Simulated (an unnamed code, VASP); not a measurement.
# SiO2 (P3_121) in two plane-wave programs, part 2 of 2

One calculation is typed for both programs; each brings its own data sets. How far apart do they land? The cell is taken from a series of runs on this material, whose earlier steps may have relaxed, scaled, displaced or heated it; both programs get it as it stands.

VASP 6.6.1 and the unnamed code.

So far. Step 2 (VASP: single point, PBE0 form with 25 % exact exchange): The run ends at a pressure of -2.92 GPa, with forces up to 0.27 eV/Å.

### 3. The unnamed code: single point, PBE0 form with 25 % exact exchange

Level of this step: the unnamed code beside VASP: Kohn-Sham DFT, plane waves, PBE0 form with 25 % exact exchange (unnamed code).

The unnamed code runs on its PAW soft_1 files.

The same cell, functional and mesh now go to the unnamed code.

Contents of input.yaml:

```yaml
crystal:
  lattice:
    - [4.94841373, 0.0, 0.0]
    - [-2.47420687, 4.285452, 0.0]
    - [0.0, 0.0, 10.88264334]
  atoms:
    - { symbol: Si, position: [0.529715, 0.529715, 0.0] }
    - { symbol: Si, position: [0.0, 0.470285, 0.3333333333333] }
    - { symbol: Si, position: [0.470285, 5.169878828456e-26, 0.1666666666667] }
    - { symbol: O, position: [0.267082, 0.412487, 0.3926943333333] }
    - { symbol: O, position: [0.587513, 0.854595, 0.059361] }
    - { symbol: O, position: [0.145405, 0.732918, 0.2260276666667] }
    - { symbol: O, position: [0.412487, 0.267082, 0.1073056666667] }
    - { symbol: O, position: [0.732918, 0.145405, 0.2739723333333] }
    - { symbol: O, position: [0.854595, 0.587513, 0.440639] }
    - { symbol: Si, position: [0.529715, 0.529715, 0.5] }
    - { symbol: Si, position: [0.0, 0.470285, 0.8333333333333] }
    - { symbol: Si, position: [0.470285, 5.169878828456e-26, 0.6666666666667] }
    - { symbol: O, position: [0.267082, 0.412487, 0.8926943333333] }
    - { symbol: O, position: [0.587513, 0.854595, 0.559361] }
    - { symbol: O, position: [0.145405, 0.732918, 0.7260276666667] }
    - { symbol: O, position: [0.412487, 0.267082, 0.6073056666667] }
    - { symbol: O, position: [0.732918, 0.145405, 0.7739723333333] }
    - { symbol: O, position: [0.854595, 0.587513, 0.940639] }
basis:
  ecutwfc: 420.0
  ecutrho_ratio: 4
  xc_grid: 2
  fft_grid_basis: typed
  precision: f64
kpoints:
  mp_grid: { grid: [2, 2, 1] }
  band_path: { path: [VBM, CBM], npoints: 1 }
hamiltonian:
  xc: { preset: pbe0, exx: 0.25 }
  pseudopotentials:
    kind: paw
    paw: { folder: soft_1, O: "soft_1/O.paw", Si: "soft_1/Si.paw" }
scf:
  max_iter: 80
  occupations: { method: fixed }
output:
  forces: true
checkpoint:
  write: "../host.a25.run"
  compress: false
  write_wavefunctions: true
  write_every: 100000
```

Run with:

```console
dft run input.yaml --threads 32 --pin off --max-ram 84787MiB --backend cuda --events-out ev --progress --plain --runs-dir out --max-vram 78GiB
```

Numbers of over 12 decimals in the logs are rounded to 6 here.

The log of the run:

```text
Engine: dft, aarch64-unknown-linux-gnu
Pseudopotentials: kind: paw
Pseudopotential: Si, paw, valence charge 4, recommended cutoff 420 eV (normal), soft_1/Si.paw
Pseudopotential: O, paw, valence charge 6, recommended cutoff 420 eV (normal), soft_1/O.paw
Functional definition: unnamed
  parameter a_1 = 0.25
  exchange = (1 - a_1)*pbe_x + a_1*exact_x
  correlation = pbe_c
davidson cushion auto → on  (no smearing: the cushion is to keep the highest requested band from converging to the state above it; pin scf.eigensolver.cushion to override)
device memory: the entry about to start is reckoned to put 2.9 GiB on a device that reports 167.2 GiB free (of which the cap on the GPU budget leaves the run 78.0 GiB)
GPU FFT provider: cuFFT
GPU libraries: cuBLAS 13.8.1, cuFFT 12.4.0, cuSOLVER 12.3.2
Crystal: 18 atoms, lattice volume = 230.779 Å³
Basis set: ecut = 420 eV, 4483 PW (Γ), exchange–correlation on 72×72×150 points (8 copies of the dense FFT grid, shifted against one another)
Bands: 66, of which v1, the nominal top of the filled ones, is band 48 counted from 1 (47 counted from 0)
Symmetry: 12 space group operations
Space group: P3121 (ITA 152), of the structure as read, at distance tolerance 6.1e-5 Å
k-points: 2 of 4
Non-local potential: Si, projectors of the file, l = 0: 2, l = 1: 2, l = 2: 1
Non-local potential: O, projectors of the file, l = 0: 2, l = 1: 2, l = 2: 1
PAW form: soft (Blöchl's): semilocal exchange-correlation on the pseudo side does not see the compensation charge
PAW frozen core: Si, regenerated for the run's functional, and the local potential with it (the file was generated under x = pbe(κ = 0.804, μ = 0.219515), c = pbe(β = 0.066725))
PAW frozen core: O, regenerated for the run's functional, and the local potential with it (the file was generated under x = pbe(κ = 0.804, μ = 0.219515), c = pbe(β = 0.066725))
PAW one-centre angular grid: Si, 110 points (default); XC on 64 Gauss nodes
PAW one-centre angular grid: O, 110 points (default); XC on 64 Gauss nodes
Initial density: superposition of atomic densities (chi_scale 0.1, normalization cell, long waves kept (reshape's long-wave potential 0.01 eV rms))
Initial wavefunctions: pseudopotential atomic-orbital guess
GPU buffer pool allocated for 97200 grid points (all kernels)
GPU transforms: local potential and band sums: pruned to the plane-wave sphere, on 36×36×75
Functional: x = pbe(κ = 0.804, μ = 0.219515), c = pbe(β = 0.066725), warm-up for x = 0.75 pbe(κ = 0.804, μ = 0.219515) + 0.25 exact, c = pbe(β = 0.066725)
SCF iter   1: F=—  HF=-10654.181607 eV  |Δ(HF+E_count)|=         —  Δρ=1.32e-1  dr2=3.62e1  Hψ=488
preconditioner: auto → none  [insulator: Δε(μ)=7.229 eV  Ē_g=18.022 eV  n_scr=50 (ndim 8)  ℏωp=23.9 eV  f_vac=0.005]
SCF iter   2: F=—  HF=-10645.505583 eV  |Δ(HF+E_count)|=    8.68e0  Δρ=6.83e-2  dr2=4.57e0  Hψ=382
iter 3 solved again at ethr=4.72e-4 eV; its pass at ethr=4.76e-3 eV (dr2=4.53e-1 eV) is discarded
SCF iter   3: F=—  HF=-10644.406080 eV  |Δ(HF+E_count)|=    1.10e0  Δρ=2.18e-2  dr2=4.61e-1  Hψ=655
SCF iter   4: F=—  HF=-10644.476908 eV  |Δ(HF+E_count)|=   7.08e-2  Δρ=2.51e-3  dr2=9.01e-3  Hψ=318
SCF iter   5: F=-10644.475917 eV  HF=-10644.476345 eV  |Δ(HF+E_count)|=   5.63e-4  Δρ=6.91e-4  dr2=9.88e-4  Hψ=429
SCF 1 stopped early in 5 iterations: F = -10644.475917 eV  dr2 = 9.88e-4
  greatest PAW one-centre occupation: 0.860 electrons in one spin orbital (limit 2), on the O atom at site 15 (counted from 0), in its partial waves of l = 0
device memory: the entry about to start is reckoned to put 3.7 GiB on a device that reports 167.1 GiB free (of which the cap on the GPU budget leaves the run 78.0 GiB)
GPU FFT provider: cuFFT
GPU libraries: cuBLAS 13.8.1, cuFFT 12.4.0, cuSOLVER 12.3.2
Initial density: handed on by an earlier stage of this run
Initial wavefunctions: those handed on with the density
GPU buffer pool allocated for 97200 grid points (all kernels)
GPU transforms: local potential and band sums: pruned to the plane-wave sphere, on 36×36×75
Functional: x = 0.75 pbe(κ = 0.804, μ = 0.219515) + 0.25 exact, c = pbe(β = 0.066725)
Exchange kernel: α = 0.2500, full range, Wigner–Seitz truncation, v(0) = 3255.5783 eV·Å³, q-mesh 2×2×1, nearest image of the exchange supercell L = 9.90 Å, pair-density grid 24×24×54, without the augmentation charges, whose exchange is taken in its separable form by FFT convolution over the k-point mesh (sized by the pseudopotential files, 30×30×75 at the most), smooth part of the exact exchange by density-matrix con
Frozen-core exchange: fock
SCF iter   1: F=—  HF=-10648.616716 eV  |Δ(HF+E_count)|=         —  Δρ=6.77e-3  dr2=8.91e-2  Hψ=679
preconditioner: auto → none  [insulator: Δε(μ)=8.487 eV  Ē_g=20.147 eV  n_scr=50 (ndim 8)  ℏωp=23.9 eV  f_vac=0.115]
SCF iter   2: F=—  HF=-10648.584899 eV  |Δ(HF+E_count)|=   3.18e-2  Δρ=1.80e-3  dr2=9.75e-3  Hψ=433
SCF iter   3: F=—  HF=-10648.619676 eV  |Δ(HF+E_count)|=   3.48e-2  Δρ=8.21e-4  dr2=1.76e-3  Hψ=439
SCF iter   4: F=—  HF=-10648.619142 eV  |Δ(HF+E_count)|=   5.34e-4  Δρ=7.95e-5  dr2=6.39e-5  Hψ=325
SCF iter   5: F=-10648.619648 eV  HF=-10648.619656 eV  |Δ(HF+E_count)|=   5.13e-4  Δρ=7.80e-5  dr2=1.40e-5  Hψ=605
SCF 2 stopped early in 5 iterations: F = -10648.619648 eV  dr2 = 1.40e-5
  Residual-converged pass: ⟨swp⟩=4.0  Hψ=361  notcnv=0  max |occ|·‖R‖ = 6.5e-6 eV (tolerance 6.7e-6 eV)  dr2=1.40e-5  dr2_onsite=4.04e-7  max |Δocc| = 0.0e0
  greatest PAW one-centre occupation: 0.863 electrons in one spin orbital (limit 2), on the O atom at site 17 (counted from 0), in its partial waves of l = 0
hybrid outer 1: dexx = +4.251e-2 eV, tail = 9.93e-5 eV
GPU FFT provider: cuFFT
GPU libraries: cuBLAS 13.8.1, cuFFT 12.4.0, cuSOLVER 12.3.2
GPU buffer pool allocated for 97200 grid points (all kernels)
GPU transforms: local potential and band sums: pruned to the plane-wave sphere, on 36×36×75
Exchange kernel: α = 0.2500, full range, Wigner–Seitz truncation, v(0) = 3255.5783 eV·Å³, q-mesh 2×2×1, nearest image of the exchange supercell L = 9.90 Å, pair-density grid 24×24×54, without the augmentation charges, whose exchange is taken in its separable form by FFT convolution over the k-point mesh (sized by the pseudopotential files, 30×30×75 at the most), smooth part of the exact exchange by density-matrix con
Frozen-core exchange: fock
SCF iter   1: F=—  HF=-10648.620218 eV  |Δ(HF+E_count)|=         —  Δρ=3.89e-5  dr2=9.47e-7  Hψ=302
preconditioner: auto → none  [insulator: Δε(μ)=8.490 eV  Ē_g=20.129 eV  n_scr=50 (ndim 8)  ℏωp=23.9 eV  f_vac=0.126]
SCF iter   2: F=—  HF=-10648.620221 eV  |Δ(HF+E_count)|=   3.01e-6  Δρ=1.46e-5  dr2=2.35e-7  Hψ=568
SCF iter   3: F=—  HF=-10648.620221 eV  |Δ(HF+E_count)|=   8.86e-8  Δρ=6.19e-6  dr2=4.47e-8  Hψ=337
SCF iter   4: F=-10648.620221 eV  HF=-10648.620221 eV  |Δ(HF+E_count)|=   1.84e-7  Δρ=3.31e-6  dr2=7.59e-9  Hψ=508
SCF 3 converged in 4 iterations: F = -10648.620221 eV  dr2 = 7.59e-9
  Residual-converged pass: ⟨swp⟩=3.0  Hψ=291  notcnv=0  max |occ|·‖R‖ = 1.2e-6 eV (tolerance 1.3e-6 eV)  dr2=7.63e-9  dr2_onsite=9.77e-10  max |Δocc| = 0.0e0
hybrid outer 2: dexx = +9.922e-7 eV, tail = 3.84e-8 eV, Δε = 3.63e-3 eV (about 9.98e-5 eV left of the loop's levels), ΔF = 1.72e-3 eV/Å (tail 2.82e-4)
device memory: the entry about to start is reckoned to put 1.7 GiB on a device that reports 167.1 GiB free (of which the cap on the GPU budget leaves the run 78.0 GiB)
NSCF: frozen V_eff on 34 k-points
device memory: the entry about to start is reckoned to put 1.7 GiB on a device that reports 167.1 GiB free (of which the cap on the GPU budget leaves the run 78.0 GiB)
NSCF: frozen V_eff on 34 k-points
device memory: the entry about to start is reckoned to put 1.7 GiB on a device that reports 167.3 GiB free (of which the cap on the GPU budget leaves the run 78.0 GiB)
NSCF: frozen V_eff on 34 k-points
device memory: the entry about to start is reckoned to put 1.7 GiB on a device that reports 177.2 GiB free (of which the cap on the GPU budget leaves the run 78.0 GiB)
NSCF: frozen V_eff on 34 k-points
device memory: the entry about to start is reckoned to put 1.7 GiB on a device that reports 177.4 GiB free (of which the cap on the GPU budget leaves the run 78.0 GiB)
NSCF: frozen V_eff on 34 k-points
device memory: the entry about to start is reckoned to put 1.5 GiB on a device that reports 177.3 GiB free (of which the cap on the GPU budget leaves the run 78.0 GiB)
NSCF: frozen V_eff on 6 k-points
device memory: the entry about to start is reckoned to put 1.5 GiB on a device that reports 177.2 GiB free (of which the cap on the GPU budget leaves the run 78.0 GiB)
NSCF: frozen V_eff on 9 k-points
device memory: the entry about to start is reckoned to put 1.5 GiB on a device that reports 177.3 GiB free (of which the cap on the GPU budget leaves the run 78.0 GiB)
NSCF: frozen V_eff on 8 k-points
device memory: the entry about to start is reckoned to put 1.5 GiB on a device that reports 177.3 GiB free (of which the cap on the GPU budget leaves the run 78.0 GiB)
NSCF: frozen V_eff on 4 k-points
device memory: the entry about to start is reckoned to put 1.5 GiB on a device that reports 177.3 GiB free (of which the cap on the GPU budget leaves the run 78.0 GiB)
NSCF: frozen V_eff on 4 k-points
device memory: the entry about to start is reckoned to put 1.5 GiB on a device that reports 177.2 GiB free (of which the cap on the GPU budget leaves the run 78.0 GiB)
NSCF: frozen V_eff on 2 k-points
hybrid SCF converged: 2 outer / 9 inner (+5 warm-up), last move |dexx| = 9.92e-7 eV, tail = 3.84e-8 eV
Stability not checked: this state was not tested for a lower state beside it, because the functional holds exact exchange (a hybrid, or Hartree-Fock), whose exchange loop this test does not read (fock_operator; see scf.lower_state_search)
Free energy (F): -10648.620221 eV
Frozen-core exchange: fock
Harris-Foulkes:  -10648.620221 eV  (|F-HF|=4.43e-9)
Internal energy: -10648.620221 eV  (E = F + TS)
E sigma→0 (E₀):  -10648.620221 eV
Fermi energy:    0.550913 eV
--- Per-component energies (eV) ---
  E_band       = -639.494414
  E_kinetic    = 2344.105912
  E_local      = -5891.337152  (includes V_loc(G=0)·N_el)
  E_nonlocal   = 743.484882
  E_hartree    = 2164.342848
  E_xc         = -932.170267
  E_vxc        = -1078.042004  (∫ρ·V_xc dr)
  E_exx        = -316.085664  (= α·E_x^exact, valence–valence)
  E_paw        = -4998.792498  (= ΣΔE_a)
  E_vpaw       = -454.226547  (= ΣTr[D̂ρ^β])
  E_aug_tail   = 0.009940  (compensation charges beyond the density's cutoff)
  E_ewald      = -3761.534787
  E_core_change = -0.643436  (= ΣΔE_core)
  E_smearing   = -0.000000  (= −TS)
  E_closure    = 0.000001  (closes the sum)
  Σ components = -10648.620221   (vs F -10648.620221, Δ=1.82e-12)
--- Forces (eV/Å), atoms counted from 1 ---
  atom   1  Si     0.00891989     0.01544971     0.00000000
  atom   2  Si     0.00891989    -0.01544971    -0.00000000
  atom   3  Si    -0.01783979    -0.00000000     0.00000000
  atom   4  O     -0.10370452     0.19137295     0.12948355
  atom   5  O     -0.11388157    -0.18549722     0.12948355
  atom   6  O      0.21758609    -0.00587573     0.12948355
  [... 12 more lines of this table ...]
  max |Σ_I F_I| component: 1.39e-16 eV/Å
--- Band table (eV) ---
  k-point 0: bands = ["-20.2811", "-19.8011", "-19.8011", "-18.7148", "-18.7148", "-18.0740", "-18.0547", "-18.0547", "-18.0547", "-18.0418", "-18.0418", "-18.0238", "-9.1268", "-7.9739", "-7.9739", "
  k-point 1: bands = ["-19.7755", "-19.7094", "-19.2892", "-19.2556", "-18.7882", "-18.6713", "-18.1458", "-18.1229", "-18.0879", "-18.0807", "-18.0675", "-18.0617", "-8.1364", "-7.9654", "-7.0656", "
  guard bands above this table: 6 of the run's 66 bands. The solve was not asked for them (output.publish_guard_bands: true or output.eigenvalues: true publishes all)
```

Elapsed: 51 s, on 1 × NVIDIA GB200 (shared by up to 2 runs) with 32 threads of Arm Neoverse V2, shared host; peak memory 1.5 GiB.

### 4. Side by side

Known differences besides the potentials themselves: exact exchange at q = 0 is treated differently, which shows on coarse meshes; VASP keeps PBE cores, the unnamed code makes them for the functional; fixed occupations in the unnamed code, narrow Gaussian smearing in VASP; the cutoff is 420 eV in the unnamed code and 520 eV in VASP; VASP takes a coarser grid for exact exchange (PRECFOCK = Fast). Total energies have different zeros and are not compared.

The two programs side by side:

| quantity | unnamed code | VASP | difference |
| --- | --- | --- | --- |
| gap on the k mesh (eV) | 8.490 | 8.524 | -0.033 |

Forces on 10 of the 18 atoms, those with the largest forces and the largest differences (eV/Å; atoms numbered as in POSCAR):

| atom | unnamed code x, y, z | VASP x, y, z |
| --- | --- | --- |
| Si6 | -0.018, 0.000, 0.000 | -0.035, -0.001, -0.001 |
| O7 | -0.104, 0.191, 0.129 | -0.104, 0.205, 0.140 |
| O8 | -0.114, -0.185, 0.129 | -0.124, -0.195, 0.138 |
| O9 | 0.218, -0.006, 0.129 | 0.231, -0.010, 0.137 |
| O10 | 0.218, 0.006, -0.129 | 0.230, 0.012, -0.140 |
| O12 | -0.104, -0.191, -0.129 | -0.107, -0.205, -0.138 |
| O13 | -0.104, 0.191, 0.129 | -0.104, 0.205, 0.140 |
| O14 | -0.114, -0.185, 0.129 | -0.124, -0.195, 0.138 |
| O16 | 0.218, 0.006, -0.129 | 0.230, 0.012, -0.140 |
| O18 | -0.104, -0.191, -0.129 | -0.107, -0.205, -0.138 |

The forces differ by 9.5 meV/Å r.m.s., which is 7.5 % of the r.m.s. force of 0.127 eV/Å (both taken over all components). A gap on the mesh is an upper bound, since the band edges may lie between its points.

### 5. Outcome

| Item | Value |
| --- | --- |
| r.m.s. force difference (single point, PBE0 form with 25 % exact exchange) | 9.5 meV/Å |

The r.m.s. force difference is 9.5 meV/Å (single point, PBE0 form with 25 % exact exchange), within the 12 meV/Å picked in this series as the mark of a large difference. How closely two codes agree says nothing of how well the functional describes the real material.

[Lines on the potential files, build, host, timing and source positions are cut from VASP's logs without a mark.]

[Logs are printed without paths, hosts, clocks, repeated set-up lines and the standing remarks that a program may print on its own settings, such as how far it seeks lower states.]

[Hosts, paths, dates, database ids (printed as entryN), source tags and the programs' standing remarks are cut or masked in the printed files.]

[VASP runs that did not converge can be left out without a line of their own.]
